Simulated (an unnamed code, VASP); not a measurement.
**Cross-check of CsCaF3 (Pm-3m) between VASP and the unnamed code**

Aim: how closely do two programs agree when they are given the same cell, functional and k mesh? The cell is taken from a series of runs on this material, whose earlier steps may have relaxed, scaled, displaced or heated it; both programs get it as it stands.

Method: plane waves, with VASP 6.6.1 beside it; PBE, in the unnamed code.

## 1. The structure

It takes space group Pm-3m (No. 221, cubic). The conventional cell has a = 4.521 Å, b = 4.521 Å, c = 4.521 Å, α = 90.00°, β = 90.00°, γ = 90.00°. Nearest to Cs lie 12 F at 3.20 Å. Nearest to Ca lie 6 F at 2.26 Å. Nearest to F lie 2 Ca at 2.26 Å and 4 Cs at 3.20 Å. Farther neighbours and most contacts between anions are not listed.

## 2. VASP: relaxation of cell and atoms, PBE

The relaxed volume is the usual yardstick between codes: in a stiff, nearly cubic crystal its relative difference is about their pressure difference at one cell divided by the bulk modulus.

Lines of VASP's logs that name or quote its potential files are left out.

Input file INCAR:

```
PREC = Accurate
ENCUT = 600
EDIFF = 1E-6
ISMEAR = -1
SIGMA = 0.01
LREAL = F
LASPH = T
NELM = 80
ALGO = Normal
ISIF = 3
LWAVE = F
LCHARG = F
GGA = PE
IBRION = 2
NSW = 80
EDIFFG = -0.01
```

Input file POSCAR:

```
CsCaF3
1.0
    4.5205310000      0.0000000000      0.0000000000
    0.0000000000      4.5205310000      0.0000000000
    0.0000000000      0.0000000000      4.5205310000
Cs Ca F
1 1 3
Direct
    0.0000000000      0.0000000000      0.0000000000
    0.5000000000      0.5000000000      0.5000000000
    0.0000000000      0.5000000000      0.5000000000
    0.5000000000      0.0000000000      0.5000000000
    0.5000000000      0.5000000000      0.0000000000
```

Input file KPOINTS:

```
Automatic mesh
0
Gamma
  6 6 6
```

Potentials, in the order of the species: Cs_sv, Ca_sv and F (PBE family, release 64).

Run with:

```bash
> mpirun -np 1 vasp_std > vasp.out
```

Numbers of over 12 decimals in the logs are rounded to 6 here.

The program printed:

```text
[banner, memory and clock lines left out]
POSCAR found type information on POSCAR CsCaF
 POSCAR found :  3 types and       5 ions
 LDA part: xc-table for (Slater+PW92), standard interpolation
 POSCAR, INCAR and KPOINTS ok, starting setup
 FFT: planning ... GRIDC
 FFT: planning ... GRID_SOFT
 FFT: planning ... GRID
 WAVECAR not read
 entering main loop
N       E                     dE             d eps       ncg     rms          rms(c)
DAV:   1     0.399504415657E+03    0.39950E+03   -0.23684E+04   960   0.180E+03
DAV:   2    -0.255611181786E+01   -0.40206E+03   -0.39713E+03  1320   0.416E+02
DAV:   3    -0.269164473948E+02   -0.24360E+02   -0.24334E+02  1144   0.111E+02
DAV:   4    -0.284119992954E+02   -0.14956E+01   -0.14949E+01  1848   0.155E+01
DAV:   5    -0.284190944804E+02   -0.70952E-02   -0.70952E-02  1160   0.110E+00    0.101E+01
DAV:   6    -0.255708622443E+02    0.28482E+01   -0.13664E+01   984   0.286E+01    0.370E+00
DAV:   7    -0.255589979270E+02    0.11864E-01   -0.13535E+00  1368   0.736E+00    0.225E+00
DAV:   8    -0.255195164895E+02    0.39481E-01   -0.19088E-01  1272   0.406E+00    0.543E-01
DAV:   9    -0.255163028708E+02    0.32136E-02   -0.68264E-02  1360   0.168E+00    0.185E-01
DAV:  10    -0.255173732831E+02   -0.10704E-02   -0.48597E-03  1184   0.513E-01    0.252E-02
DAV:  11    -0.255174177352E+02   -0.44452E-04   -0.23128E-04  1360   0.105E-01    0.158E-02
DAV:  12    -0.255174243094E+02   -0.65742E-05   -0.56672E-05  1272   0.656E-02    0.630E-03
DAV:  13    -0.255174239732E+02    0.33617E-06   -0.38226E-06  1312   0.151E-02
   1 F= -.25517424E+02 E0= -.25517424E+02  d E =-.255174E+02
       N       E                     dE             d eps       ncg     rms          rms(c)
DAV:   1    -0.259805810048E+02   -0.46316E+00   -0.97246E+00  1000   0.253E+01    0.495E+00
DAV:   2    -0.255848152390E+02    0.39577E+00   -0.20131E+00   976   0.948E+00    0.112E+00
DAV:   3    -0.255500758013E+02    0.34739E-01   -0.74831E-02  1128   0.276E+00    0.581E-01
DAV:   4    -0.255408773372E+02    0.91985E-02   -0.58614E-02  1664   0.167E+00    0.226E-01
DAV:   5    -0.255408619829E+02    0.15354E-04   -0.29176E-03  1192   0.405E-01    0.162E-01
DAV:   6    -0.255411397823E+02   -0.27780E-03   -0.73477E-04  1536   0.237E-01    0.369E-02
DAV:   7    -0.255411082307E+02    0.31552E-04   -0.22858E-04  1272   0.131E-01    0.146E-02
DAV:   8    -0.255411071307E+02    0.11000E-05   -0.18651E-05  1256   0.364E-02    0.434E-03
DAV:   9    -0.255411081451E+02   -0.10145E-05   -0.14784E-06   984   0.112E-02    0.333E-03
DAV:  10    -0.255411080306E+02    0.11453E-06   -0.21602E-07   728   0.449E-03
   2 F= -.25541108E+02 E0= -.25541108E+02  d E =-.236841E-01
       N       E                     dE             d eps       ncg     rms          rms(c)
DAV:   1    -0.255563815487E+02   -0.15273E-01   -0.32295E-01  1032   0.461E+00    0.911E-01
DAV:   2    -0.255431265423E+02    0.13255E-01   -0.70054E-02  1008   0.175E+00    0.206E-01
DAV:   3    -0.255419558874E+02    0.11707E-02   -0.26002E-03  1176   0.507E-01    0.107E-01
DAV:   4    -0.255416471438E+02    0.30874E-03   -0.19982E-03  1656   0.307E-01    0.417E-02
DAV:   5    -0.255416445675E+02    0.25763E-05   -0.10370E-04  1184   0.734E-02    0.303E-02
DAV:   6    -0.255416463462E+02   -0.17787E-05   -0.24210E-05  1544   0.421E-02    0.834E-03
DAV:   7    -0.255416432836E+02    0.30626E-05   -0.11629E-05  1232   0.294E-02    0.328E-03
DAV:   8    -0.255416430483E+02    0.23531E-06   -0.77112E-07   776   0.764E-03
   3 F= -.25541643E+02 E0= -.25541643E+02  d E =-.242191E-01
[... lines that VASP prints between these steps are left out, but for these:]
 reached required accuracy - stopping structural energy minimisation
```

Parts of OUTCAR (step 2):

```text
 ion  position               nearest neighbor table
   1  0.000  0.000  0.000-
   2  0.500  0.500  0.500-   3 2.26   4 2.26   5 2.26   5 2.26   4 2.26   3 2.26
   3  0.000  0.500  0.500-   2 2.26   2 2.26
   4  0.500  0.000  0.500-   2 2.26   2 2.26
   5  0.500  0.500  0.000-   2 2.26   2 2.26

----------------------------------------------------------------------------------------

  volume of cell :      92.3780

  direct lattice vectors                    reciprocal lattice vectors
     4.520531000  0.000000000  0.000000000     0.221212950  0.000000000  0.000000000
     0.000000000  4.520531000  0.000000000     0.000000000  0.221212950  0.000000000
     0.000000000  0.000000000  4.520531000     0.000000000  0.000000000  0.221212950

 Following reciprocal coordinates:
            Coordinates               Weight
  0.000000  0.000000  0.000000      1.000000
  0.166667  0.000000  0.000000      6.000000
  0.333333  0.000000  0.000000      6.000000
  0.500000  0.000000  0.000000      3.000000
  0.166667  0.166667  0.000000     12.000000
  0.333333  0.166667  0.000000     24.000000
  0.500000  0.166667  0.000000     12.000000
  0.333333  0.333333  0.000000     12.000000
  0.500000  0.333333  0.000000     12.000000
  0.500000  0.500000  0.000000      3.000000
  0.166667  0.166667  0.166667      8.000000
  0.333333  0.166667  0.166667     24.000000
  0.500000  0.166667  0.166667     12.000000
  0.333333  0.333333  0.166667     24.000000
  0.500000  0.333333  0.166667     24.000000
  0.500000  0.500000  0.166667      6.000000
  0.333333  0.333333  0.333333      8.000000
  0.500000  0.333333  0.333333     12.000000
  0.500000  0.500000  0.333333      6.000000
  0.500000  0.500000  0.500000      1.000000
   k-points           NKPTS =     20   k-points in BZ     NKDIM =     20   number of bands    NBANDS=     24
[...]
14      -2.6430      2.00000
     15      -2.5935      2.00000
     16      -2.4078      2.00000
     17      -2.3306      2.00000
     18      -2.1097      2.00000
     19      -2.0529      2.00000
     20      -2.0136      2.00000
     21       6.7268      0.00000
     22       6.9715      0.00000
     23       7.2606      0.00000
     24       7.3667      0.00000

 k-point    13 :       0.5000    0.1667    0.1667
  band No.  band energies     occupation
      1     -37.7538      2.00000
      2     -21.3237      2.00000
      3     -21.0439      2.00000
      4     -20.9870      2.00000
      5     -19.3107      2.00000
      6     -18.6794      2.00000
      7     -18.6738      2.00000
      8     -18.2293      2.00000
      9      -6.3744      2.00000
     10      -6.2521      2.00000
     11      -6.1298      2.00000
     12      -3.2385      2.00000
     13      -2.7625      2.00000
     14      -2.7178      2.00000
     15      -2.6574      2.00000
     16      -2.4086      2.00000
     17      -2.2763      2.00000
     18      -2.1496      2.00000
     19      -2.0650      2.00000
     20      -2.0648      2.00000
     21       6.9564      0.00000
     22       7.1989      0.00000
     23       7.4423      0.00000
     24       7.5257      0.00000

 k-point    14 :       0.3333    0.3333    0.1667
  band No.  band energies     occupation
      1     -37.7530      2.00000
      2     -21.2409      2.00000
      3     -21.2142      2.00000
      4     -21.0129      2.00000
      5     -19.3090      2.00000
      6     -18.6760      2.00000
      7     -18.3715      2.00000
      8     -18.3673      2.00000
      9      -6.4111      2.00000
     10      -6.3580      2.00000
     11      -6.1499      2.00000
     12      -3.1958      2.00000
     13      -2.8944      2.00000
     14      -2.8103      2.00000
     15      -2.6136      2.00000
     16      -2.4231      2.00000
     17      -2.3684      2.00000
     18      -2.1069      2.00000
     19      -2.0442      2.00000
     20      -1.9310      2.00000
     21       6.9581      0.00000
     22       7.0277      0.00000
     23       7.2824      0.00000
     24       7.5324      0.00000

 k-point    15 :       0.5000    0.3333    0.1667
  band No.  band energies     occupation
      1     -37.7522      2.00000
      2     -21.3151      2.00000
      3     -21.2229      2.00000
      4     -21.0124      2.00000
      5     -19.3117      2.00000
      6     -18.6753      2.00000
      7     -18.3690      2.00000
      8     -18.2285      2.00000
      9      -6.4476      2.00000
     10      -6.4047      2.00000
     11      -6.1634      2.00000
     12      -3.3140      2.00000
     13      -2.9486      2.00000
     14      -2.8499      2.00000
     15      -2.6289      2.00000
     16      -2.4173      2.00000
     17      -2.3729      2.00000
     18      -2.0849      2.00000
     19      -2.0575      2.00000
     20      -1.9063      2.00000
     21       6.8908      0.00000
     22       7.1818      0.00000
     23       7.3086      0.00000
     24       7.4271      0.00000

------------------------ aborting loop because EDIFF is reached ----------------------------------------

  FORCE on cell =-STRESS in cart. coord.  units (eV):
  Direction    XX          YY          ZZ          XY          YZ          ZX
  --------------------------------------------------------------------------------------
  augment    66.31273    66.31273    66.31273    -0.00000     0.00000     0.00000
  -------------------------------------------------------------------------------------
  Total       -0.0040790     -0.0040790     -0.0040790      0.0000000     -0.0000000     -0.0000000
  in kB       -0.0679033     -0.0679033     -0.0679033      0.0000000     -0.0000000     -0.0000000
  external PRESSURE =      -0.0679033 kB  Pullay stress =       0.0000000 kB

 VOLUME and BASIS-vectors are now :
 -----------------------------------------------------------------------------
  energy-cutoff  :      600.00
  volume of cell :       96.24
      direct lattice vectors                 reciprocal lattice vectors
     4.582714475  0.000000000  0.000000000     0.218211282 -0.000000000  0.000000000
     0.000000000  4.582714475  0.000000000    -0.000000000  0.218211282  0.000000000
    -0.000000000 -0.000000000  4.582714475    -0.000000000 -0.000000000  0.218211282

 POSITION                                       TOTAL-FORCE (eV/Angst)
 -----------------------------------------------------------------------------------
      0.00000      0.00000      0.00000        -0.000000      0.000000      0.000000
      2.29136      2.29136      2.29136        -0.000000     -0.000000      0.000000
      0.00000      2.29136      2.29136         0.000000     -0.000000      0.000000
      2.29136     -0.00000      2.29136        -0.000000     -0.000000      0.000000
      2.29136      2.29136      0.00000        -0.000000      0.000000      0.000000
 -----------------------------------------------------------------------------------
    total drift:                                0.000000      0.000000      0.000000

  FREE ENERGIE OF THE ION-ELECTRON SYSTEM (eV)
  ---------------------------------------------------
  free  energy   TOTEN  =       -25.5416430483 eV

  energy  without entropy=      -25.5416430483  energy(sigma->0) =      -25.54164305

 reached required accuracy - stopping structural energy minimisation

[... 5 further parts left out ...]
```

[end of part 1 of 2]

[Lines on the potential files, build, host, timing and source positions are cut from VASP's logs without a mark.]

[Logs are printed without paths, hosts, clocks, repeated set-up lines and the standing remarks that a program may print on its own settings, such as how far it seeks lower states.]

[Hosts, paths, dates, database ids (printed as entryN), source tags and the programs' standing remarks are cut or masked in the printed files.]

[VASP runs that did not converge can be left out without a line of their own.]
